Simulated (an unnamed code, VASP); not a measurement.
# SiC (Moissanite 3C): VASP beside the unnamed code

Aim: how closely do two programs agree when they are given the same cell, functional and k mesh?

Calculated with the unnamed code; plane waves, with VASP 6.6.1 beside it; single point at PBEsol.

### Step 1. The starting structure

It takes space group F-43m (No. 216, cubic). The conventional cell has a = 4.358 Å, b = 4.358 Å, c = 4.358 Å, α = 90.00°, β = 90.00°, γ = 90.00°. Si has 4 C at 1.89 Å nearest. Nearest to C lie 4 Si at 1.89 Å. Farther neighbours are not listed.

### Step 2. VASP: single point, PBEsol

A single point gives forces, pressure and levels at one fixed geometry, so differences don't come from the geometry; what else differs is listed under the comparison.

Lines of VASP's logs that name or quote its potential files are left out.

INCAR

```
SYSTEM = SiC
PREC = Normal
ENCUT = 400
EDIFF = 1E-05
NELM = 120
ISMEAR = 0
SIGMA = 0.05
LREAL = Auto
ALGO = Fast
GGA = PS
NBANDS = 48
LORBIT = 11
LWAVE = .FALSE.
LCHARG = .FALSE.
NCORE = 8
```

POSCAR

```
SiC
1.0
    0.0000000000      4.3580000000      4.3580000000
    4.3580000000      0.0000000000      4.3580000000
    4.3580000000      4.3580000000      0.0000000000
Si C
8 8
Direct
    0.0000000000      0.0000000000      0.0000000000
    0.0000000000      0.0000000000      0.5000000000
    0.0000000000      0.5000000000      0.0000000000
    0.0000000000      0.5000000000      0.5000000000
    0.5000000000      0.0000000000      0.0000000000
    0.5000000000      0.0000000000      0.5000000000
    0.5000000000      0.5000000000      0.0000000000
    0.5000000000      0.5000000000      0.5000000000
    0.3750000000      0.3750000000      0.3750000000
    0.3750000000      0.3750000000      0.8750000000
    0.3750000000      0.8750000000      0.3750000000
    0.3750000000      0.8750000000      0.8750000000
    0.8750000000      0.3750000000      0.3750000000
    0.8750000000      0.3750000000      0.8750000000
    0.8750000000      0.8750000000      0.3750000000
    0.8750000000      0.8750000000      0.8750000000
```

KPOINTS

```
Automatic mesh
0
Gamma
2 2 2
0 0 0
```

PAW data sets: Si and C (PBE family, release 64).

Command:

```sh
> mpirun -np 8 vasp_std
```

Numbers of over 12 decimals in the logs are rounded to 6 here.

The log of the run:

```text
[banner, memory and clock lines left out]
running    8 mpi-ranks, on    1 nodes
 distrk:  each k-point on    8 cores,    1 groups
 distr:  one band on    8 cores,    1 groups

 POSCAR found type information on POSCAR SiC
 POSCAR found :  2 types and      16 ions
|                                                                             |
|           W    W    AA    RRRRR   N    N  II  N    N   GGGG   !!!           |
|           W    W   A  A   R    R  NN   N  II  NN   N  G    G  !!!           |
|           W    W  A    A  R    R  N N  N  II  N N  N  G       !!!           |
|           W WW W  AAAAAA  RRRRR   N  N N  II  N  N N  G  GGG   !            |
|           WW  WW  A    A  R   R   N   NN  II  N   NN  G    G                |
|           W    W  A    A  R    R  N    N  II  N    N   GGGG   !!!           |
|                                                                             |
|     For optimal performance we recommend to set                             |
|       NCORE = 2 up to number-of-cores-per-socket                            |
|     NCORE specifies how many cores store one orbital (NPAR=cpu/NCORE).      |
|     This setting can greatly improve the performance of VASP for DFT.       |
|     The default, NCORE=1 might be grossly inefficient on modern             |
|     multi-core architectures or massively parallel machines. Do your        |
|     Unfortunately you need to use the default for GW and RPA                |
|     calculations (for HF NCORE is supported but not extensively tested      |
|     yet).                                                                   |
|                                                                             |

|                                                                             |
|               ----> ADVICE to this user running VASP <----                  |
|                                                                             |
|     You enforced a specific xc type in the INCAR file but a different       |
|     [... a line on the potential file left out ...]
|     I HOPE YOU KNOW WHAT YOU ARE DOING!                                     |
|                                                                             |

 LDA part: xc-table for (Slater+PW92), standard interpolation
 POSCAR, INCAR and KPOINTS ok, starting setup
 FFT: planning ... GRIDC
 FFT: planning ... GRID_SOFT
 FFT: planning ... GRID
 WAVECAR not read
 entering main loop
       N       E                     dE             d eps       ncg     rms          rms(c)
DAV:   1     0.128936436659E+03    0.12894E+03   -0.24487E+04   288   0.967E+02
DAV:   2    -0.126415432522E+03   -0.25535E+03   -0.24187E+03   376   0.194E+02
DAV:   3    -0.140926655907E+03   -0.14511E+02   -0.14395E+02   368   0.436E+01
DAV:   4    -0.141144242223E+03   -0.21759E+00   -0.21737E+00   336   0.596E+00
DAV:   5    -0.141149051480E+03   -0.48093E-02   -0.48071E-02   360   0.821E-01    0.248E+01
RMM:   6    -0.126607906446E+03    0.14541E+02   -0.35124E+01   298   0.174E+01    0.116E+01
RMM:   7    -0.126556882795E+03    0.51024E-01   -0.14388E+01   319   0.118E+01    0.527E+00
RMM:   8    -0.126379593487E+03    0.17729E+00   -0.20555E+00   302   0.518E+00    0.161E+00
RMM:   9    -0.126300910127E+03    0.78683E-01   -0.13286E-01   338   0.168E+00    0.490E-01
RMM:  10    -0.126298234668E+03    0.26755E-02   -0.87031E-02   342   0.903E-01    0.282E-01
RMM:  11    -0.126299051855E+03   -0.81719E-03   -0.22853E-02   321   0.515E-01    0.183E-01
RMM:  12    -0.126297614090E+03    0.14378E-02   -0.29387E-03   343   0.177E-01    0.799E-02
RMM:  13    -0.126297561241E+03    0.52849E-04   -0.23742E-03   336   0.145E-01    0.373E-02
RMM:  14    -0.126297577314E+03   -0.16073E-04   -0.22734E-04   354   0.659E-02    0.414E-02
RMM:  15    -0.126297583330E+03   -0.60163E-05   -0.49096E-05   285   0.239E-02
   1 F= -.12629758E+03 E0= -.12629758E+03  d E =-.198955E-11
```

From OUTCAR (step 2):

```text
ion  position               nearest neighbor table
   1  0.000  0.000  0.000-  12 1.89  14 1.89  15 1.89  16 1.89   3 3.08   5 3.08   2 3.08   2 3.08
                             4 3.08   6 3.08   3 3.08   4 3.08   7 3.08   5 3.08   6 3.08   7 3.08
   2  0.000  0.000  0.500-  11 1.89  13 1.89  16 1.89  15 1.89   4 3.08   6 3.08   1 3.08   1 3.08
                             3 3.08   5 3.08   3 3.08   4 3.08   8 3.08   5 3.08   6 3.08   8 3.08
   3  0.000  0.500  0.000-  10 1.89  13 1.89  16 1.89  14 1.89   4 3.08   7 3.08   1 3.08   2 3.08
                             4 3.08   8 3.08   1 3.08   2 3.08   5 3.08   5 3.08   7 3.08   8 3.08
   4  0.000  0.500  0.500-   9 1.89  14 1.89  15 1.89  13 1.89   3 3.08   8 3.08   2 3.08   1 3.08
                             3 3.08   7 3.08   1 3.08   2 3.08   6 3.08   6 3.08   7 3.08   8 3.08
   5  0.500  0.000  0.000-  10 1.89  11 1.89  16 1.89  12 1.89   6 3.08   7 3.08   1 3.08   2 3.08
                             6 3.08   8 3.08   3 3.08   7 3.08   8 3.08   1 3.08   2 3.08   3 3.08
   6  0.500  0.000  0.500-   9 1.89  12 1.89  15 1.89  11 1.89   5 3.08   8 3.08   2 3.08   1 3.08
                             5 3.08   7 3.08   4 3.08   7 3.08   8 3.08   1 3.08   2 3.08   4 3.08
   7  0.500  0.500  0.000-   9 1.89  12 1.89  14 1.89  10 1.89   5 3.08   8 3.08   3 3.08   4 3.08
                             6 3.08   8 3.08   1 3.08   5 3.08   6 3.08   1 3.08   3 3.08   4 3.08
   8  0.500  0.500  0.500-  10 1.89  11 1.89  13 1.89   9 1.89   6 3.08   7 3.08   4 3.08   3 3.08
                             5 3.08   7 3.08   2 3.08   5 3.08   6 3.08   2 3.08   3 3.08   4 3.08
   9  0.375  0.375  0.375-   4 1.89   6 1.89   7 1.89   8 1.89
  10  0.375  0.375  0.875-   3 1.89   5 1.89   8 1.89   7 1.89
  11  0.375  0.875  0.375-   2 1.89   5 1.89   8 1.89   6 1.89
  12  0.375  0.875  0.875-   1 1.89   6 1.89   7 1.89   5 1.89
  13  0.875  0.375  0.375-   2 1.89   3 1.89   8 1.89   4 1.89
  14  0.875  0.375  0.875-   1 1.89   4 1.89   7 1.89   3 1.89
  15  0.875  0.875  0.375-   1 1.89   4 1.89   6 1.89   2 1.89
  16  0.875  0.875  0.875-   2 1.89   3 1.89   5 1.89   1 1.89

  LATTYP: Found a face centered cubic cell.
 ALAT       =     8.7160000000

 Subroutine GETGRP returns: Found 24 space group operations
 (whereof 24 operations were pure point group operations)

The static configuration has the point symmetry T_d .

 Found      3 irreducible k-points:

   k-points           NKPTS =      3   k-points in BZ     NKDIM =      3   number of bands    NBANDS=     48

   dimension x,y,z NGX =    30 NGY =   30 NGZ =   30
   dimension x,y,z NGXF=    60 NGYF=   60 NGZF=   60

   ENCUT  =  400.0 eV  29.40 Ry    5.42 a.u.  10.05 10.05 10.05*2*pi/ulx,y,z

   NELECT =      64.0000    total number of electrons

 k-points in reciprocal lattice and weights: Automatic mesh
   0.00000000  0.00000000  0.00000000       0.125
   0.50000000  0.00000000  0.00000000       0.500
   0.50000000  0.50000000  0.00000000       0.375

 average (electrostatic) potential at core
       1 -80.1173       2 -80.1173       3 -80.1173       4 -80.1173       5 -80.1173
       6 -80.1173       7 -80.1173       8 -80.1173       9 -44.8452      10 -44.8452
      11 -44.8452      12 -44.8452      13 -44.8452      14 -44.8452      15 -44.8452
      16 -44.8452

 E-fermi :   8.3622

 k-point     1 :       0.0000    0.0000    0.0000
  band No.  band energies     occupation
    ...
     28       7.0577      2.00000
     29       7.0577      2.00000
     30       8.1255      2.00000
     31       8.1257      2.00000
     32       8.1257      2.00000
     33       9.2965      0.00000
     34       9.2965      0.00000
     35       9.2965      0.00000
     36      12.2687      0.00000
     37      12.2687      0.00000
    ...

 k-point     2 :       0.5000    0.0000    0.0000
  band No.  band energies     occupation
    ...
     28       5.7772      2.00000
     29       7.5068      2.00000
     30       7.5068      2.00000
     31       7.5069      2.00000
     32       7.5069      2.00000
     33      11.6821      0.00000
     34      11.6821      0.00000
     35      11.6821      0.00000
     36      11.6821      0.00000
     37      11.6821      0.00000
    ...

 k-point     3 :       0.5000    0.5000    0.0000
  band No.  band energies     occupation
    ...
     28       6.1543      2.00000
     29       6.9200      2.00000
     30       6.9200      2.00000
     31       6.9201      2.00000
     32       6.9201      2.00000
     33      12.0143      0.00000
     34      12.0143      0.00000
     35      13.2070      0.00000
     36      13.2070      0.00000
     37      13.4967      0.00000
    ...

  Total       -0.5795749     -0.5795749     -0.5795749      0.0000000     -0.0000000      0.0000000
  in kB       -5.6095561     -5.6095561     -5.6095561      0.0000000     -0.0000000      0.0000000
  external PRESSURE =      -5.6095561 kB  Pullay stress =       0.0000000 kB

  energy-cutoff  :      400.00
  volume of cell :      165.54
      direct lattice vectors                 reciprocal lattice vectors
     0.000000000  4.358000000  4.358000000    -0.114731528  0.114731528  0.114731528
     4.358000000  0.000000000  4.358000000     0.114731528 -0.114731528  0.114731528
     4.358000000  4.358000000  0.000000000     0.114731528  0.114731528 -0.114731528

 POSITION                                       TOTAL-FORCE (eV/Angst)
 -----------------------------------------------------------------------------------
      0.00000      0.00000      0.00000         0.000000     -0.000000     -0.000000
      2.17900      2.17900      0.00000        -0.000000     -0.000000      0.000000
      2.17900      0.00000      2.17900        -0.000000     -0.000000      0.000000
      4.35800      2.17900      2.17900        -0.000000     -0.000000      0.000000
      0.00000      2.17900      2.17900        -0.000000      0.000000     -0.000000
      2.17900      4.35800      2.17900        -0.000000     -0.000000      0.000000
      2.17900      2.17900      4.35800         0.000000     -0.000000      0.000000
      4.35800      4.35800      4.35800        -0.000000     -0.000000      0.000000
      3.26850      3.26850      3.26850         0.000000      0.000000     -0.000000
      5.44750      5.44750      3.26850         0.000000      0.000000     -0.000000
      5.44750      3.26850      5.44750         0.000000      0.000000     -0.000000
      7.62650      5.44750      5.44750         0.000000      0.000000     -0.000000
      3.26850      5.44750      5.44750         0.000000      0.000000     -0.000000
      5.44750      7.62650      5.44750         0.000000      0.000000     -0.000000
      5.44750      5.44750      7.62650        -0.000000      0.000000     -0.000000
      7.62650      7.62650      7.62650         0.000000      0.000000     -0.000000
 -----------------------------------------------------------------------------------
    total drift:                                0.000090      0.000090      0.000088

  FREE ENERGIE OF THE ION-ELECTRON SYSTEM (eV)
  ---------------------------------------------------
  free  energy   TOTEN  =      -126.2975833301 eV

  energy  without entropy=     -126.2975833301  energy(sigma->0) =     -126.29758333

 total charge
# of ion       s       p       d       tot
------------------------------------------
    1        0.701   0.979   0.000   1.680
    2        0.701   0.979   0.000   1.680
    3        0.701   0.979   0.000   1.680
    4        0.701   0.979   0.000   1.680
    5        0.701   0.979   0.000   1.680
    6        0.701   0.979   0.000   1.680
    7        0.701   0.979   0.000   1.680
    8        0.701   0.979   0.000   1.680
    9        0.826   1.720   0.000   2.546
   10        0.826   1.720   0.000   2.546
   11        0.826   1.720   0.000   2.546
   12        0.826   1.720   0.000   2.546
   13        0.826   1.720   0.000   2.546
   14        0.826   1.720   0.000   2.546
   15        0.826   1.720   0.000   2.546
   16        0.826   1.720   0.000   2.546
--------------------------------------------------
tot         12.219  21.594   0.000  33.813
```

The gap is read on the k-mesh alone, so it is an upper bound where the band edges lie off the mesh. The PAW data sets were made with PBE, which is usual practice but a small mismatch for other functionals.

(Continued in part 2 of 2.)

[Lines on the potential files, build, host, timing and source positions are cut from VASP's logs without a mark.]

[Logs are printed without paths, hosts, clocks, repeated set-up lines and the standing remarks that a program may print on its own settings, such as how far it seeks lower states.]

[Hosts, paths, dates, database ids (printed as entryN), source tags and the programs' standing remarks are cut or masked in the printed files.]
